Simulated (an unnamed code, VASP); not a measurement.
# Cross-check of C (Diamond) between VASP and the unnamed code, part 2 of 2

One calculation is typed for both programs; each brings its own data sets. How far apart do they land? The cell is taken from a series of runs on this material, whose earlier steps may have relaxed, scaled, displaced or heated it; both programs get it as it stands.

VASP 6.6.1 and the unnamed code.

So far. Step 5 (VASP: single point, PBE, pair 2): The run ends at a pressure of -9.96 GPa.

## (8) the unnamed code: single point, r2SCAN

Level of this step: the unnamed code beside VASP: Kohn-Sham DFT, plane waves, r2SCAN (unnamed code).

With cell and atoms fixed, the geometry can't cause a difference; cores, projectors, grids and the points listed under the comparison can. The cell compared in this pair holds 11.34 Å³, against 11.68 Å³ for the pair before.

The cell is taken from a series of runs on this material, whose earlier steps may have relaxed, scaled, displaced or heated it; both programs get it as it stands.

input.yaml

```yaml
crystal:
  lattice:
    - [0.0, 1.78337, 1.78337]
    - [1.78337, 0.0, 1.78337]
    - [1.78337, 1.78337, 0.0]
  atoms:
    - { symbol: C, position: [0.75, 0.75, 0.75] }
    - { symbol: C, position: [0.5, 0.5, 0.5] }
kpoints:
  mp_grid: { grid: [11, 11, 11] }
scf:
  occupations: { method: fixed }
hamiltonian:
  xc: r2scan
  pseudopotentials: { kind: paw }
output:
  optics:
    e_range: [0, 20]
    de: 0.05
    sigma: 0.15
    nscf_kmesh: { grid: [12, 12, 12] }
    bands: { spectra_wanted_up_to: 20 }
```

Launch:

```sh
dft run input.yaml --threads 4 --pin off --max-ram 8192MiB --backend cpu --events-out ev --progress --plain --runs-dir out
```

Numbers of over 12 decimals in the logs are rounded to 6 here.

The program printed:

```text
[...]
Crystal: 2 atoms, lattice volume = 11.344 Å³
Basis set: ecut = 500 eV, 283 PW (Γ), exchange–correlation on 80×80×80 points (64 copies of the dense FFT grid, shifted against one another)
Bands: 8, of which v1, the nominal top of the filled ones, is band 4 counted from 1 (3 counted from 0)
Symmetry: 48 space group operations
[...]
k-points: 56 of 1331
[...]
SCF iter   1: F=—  HF=-503.055265 eV  |F-HF|=—  |Δ(HF+E_count)|=         —  Δρ=8.87e-3  dr2=2.40e-3  dr2_τ=3.81e-1  ethr=1.77e-3  ⟨swp⟩=4.0  Hψ=2718  notcnv=0  defer=77
[...]
SCF iter   7: F=-503.111044 eV  HF=-503.111044 eV  |F-HF|=6.03e-12  |Δ(HF+E_count)|=   1.10e-9  Δρ=4.99e-7  dr2=8.07e-12  dr2_τ=1.19e-12  ethr=1.00e-12  ⟨swp⟩=2.3  Hψ=2090  notcnv=0
SCF 1 converged in 7 iterations: F = -503.111044 eV  dr2 = 8.07e-12
[...]
SCF converged after 7 iterations
Free energy (F): -503.111044 eV
[...]
Internal energy: -503.111044 eV  (E = F + TS)
E sigma→0 (E₀):  -503.111044 eV
Fermi energy:    13.288436 eV
[...]
--- Band table (eV; the first three rows and the last of 56) ---
[...]
```

Elapsed: 1.9 s, on 4 threads of Intel Xeon Platinum 8488C (Sapphire Rapids), shared host; peak memory 0.57 GiB.

## (9) VASP: single point, r2SCAN

The same cell, functional and mesh now go to VASP, with its own data sets.

INCAR

```
SYSTEM = C
PREC = Accurate
ENCUT = 580
EDIFF = 1E-06
NELM = 120
ISMEAR = 0
SIGMA = 0.01
LREAL = .FALSE.
ALGO = Normal
METAGGA = R2SCAN
LASPH = .TRUE.
NBANDS = 10
LORBIT = 11
LWAVE = .FALSE.
LCHARG = .FALSE.
ISIF = 2
GGA_COMPAT = .FALSE.
EFERMI = MIDGAP
LMIXTAU = .TRUE.
```

POSCAR

```
C
1.0
    0.0000000000      1.7833700000      1.7833700000
    1.7833700000      0.0000000000      1.7833700000
    1.7833700000      1.7833700000      0.0000000000
C
2
Direct
    0.7500000000      0.7500000000      0.7500000000
    0.5000000000      0.5000000000      0.5000000000
```

KPOINTS

```
Automatic mesh
0
Gamma
11 11 11
0 0 0
```

The projector-augmented-wave data sets are C (PBE family, release 64).

Launch:

```sh
mpirun -np 1 vasp_std
```

The program printed:

```text
[banner, memory and clock lines left out]
running    1 mpi-ranks, on    1 nodes
[...]
|                                                                             |
|               ----> ADVICE to this user running VASP <----                  |
|                                                                             |
|     You enforced a specific xc type in the INCAR file but a different       |
|     [... a line on the potential file left out ...]
|     I HOPE YOU KNOW WHAT YOU ARE DOING!                                     |
|                                                                             |

 LDA part: xc-table for (None), standard interpolation
 POSCAR, INCAR and KPOINTS ok, starting setup
[...]
entering main loop
       N       E                     dE             d eps       ncg     rms          rms(c)
DAV:   1     0.732850475093E+00    0.73285E+00   -0.51912E+03  1152   0.857E+02
DAV:   2    -0.215625859740E+02   -0.22295E+02   -0.21416E+02  1544   0.142E+02
DAV:   3    -0.219484153941E+02   -0.38583E+00   -0.38501E+00  1318   0.153E+01
DAV:   4    -0.219491483737E+02   -0.73298E-03   -0.73296E-03  1240   0.748E-01
[...]
DAV:  12    -0.196618951628E+02   -0.16161E-02   -0.25615E-04  1126   0.194E-01    0.361E-02
DAV:  13    -0.196619576827E+02   -0.62520E-04   -0.14704E-05  1296   0.499E-02    0.204E-02
DAV:  14    -0.196619580215E+02   -0.33884E-06   -0.56466E-08   712   0.314E-03
   1 F= -.19661958E+02 E0= -.19661958E+02  d E =0.000000E+00
```

OUTCAR, selected parts (step 9):

```text
  Total       -0.1299387     -0.1299387     -0.1299387     -0.0000000      0.0000000      0.0000000
  in kB      -18.3524771    -18.3524771    -18.3524771     -0.0000000      0.0000000      0.0000000
  external PRESSURE =     -18.3524771 kB  Pullay stress =       0.0000000 kB

 POSITION                                       TOTAL-FORCE (eV/Angst)
 -----------------------------------------------------------------------------------
      2.67505      2.67505      2.67505         0.000000      0.000000     -0.000000
      1.78337      1.78337      1.78337        -0.000000     -0.000000      0.000000
 -----------------------------------------------------------------------------------
    total drift:                                0.000000     -0.000000      0.000000

  FREE ENERGIE OF THE ION-ELECTRON SYSTEM (eV)
  ---------------------------------------------------
  free  energy   TOTEN  =       -19.6619580215 eV

  energy  without entropy=      -19.6619580215  energy(sigma->0) =      -19.66195802

[... 1 part as in an earlier step ...]

[... 2 further parts left out ...]
[key lines of the parts left out:]
E-fermi :  11.8719
```

The run ends at a pressure of -1.84 GPa.

## (10) Comparison

What differs besides the data sets and the points named for the pairs above, as far as they apply: VASP keeps PBE cores, the unnamed code makes them for the functional; the cutoff is 500 eV in the unnamed code and 580 eV in VASP. Total energies have different zeros and are not compared.

Both answers:

| quantity | unnamed code | VASP | difference |
| --- | --- | --- | --- |
| gap on the k mesh (eV) | 4.349 | 4.321 | +0.028 |

A gap on the mesh is an upper bound, since the band edges may lie between its points.

## (11) Outcome

```json
{
  "difference in gap on the k mesh (single point, PBE, pair 1)": "0.0054 eV",
  "difference in gap on the k mesh (single point, PBE, pair 2)": "0.012 eV",
  "difference in gap on the k mesh (single point, r2SCAN)": "0.028 eV"
}
```

The difference in gap on the k mesh is 0.028 eV (single point, r2SCAN), within the 0.08 eV picked in this series as the mark of a large difference. How closely two codes agree says nothing of how well the functional describes the real material.

[Lines on the potential files, build, host, timing and source positions are cut from VASP's logs without a mark.]

[Logs are printed without paths, hosts, clocks, repeated set-up lines and the standing remarks that a program may print on its own settings, such as how far it seeks lower states.]

[Hosts, paths, dates, database ids (printed as entryN), source tags and the programs' standing remarks are cut or masked in the printed files.]

[VASP runs that did not converge can be left out without a line of their own.]
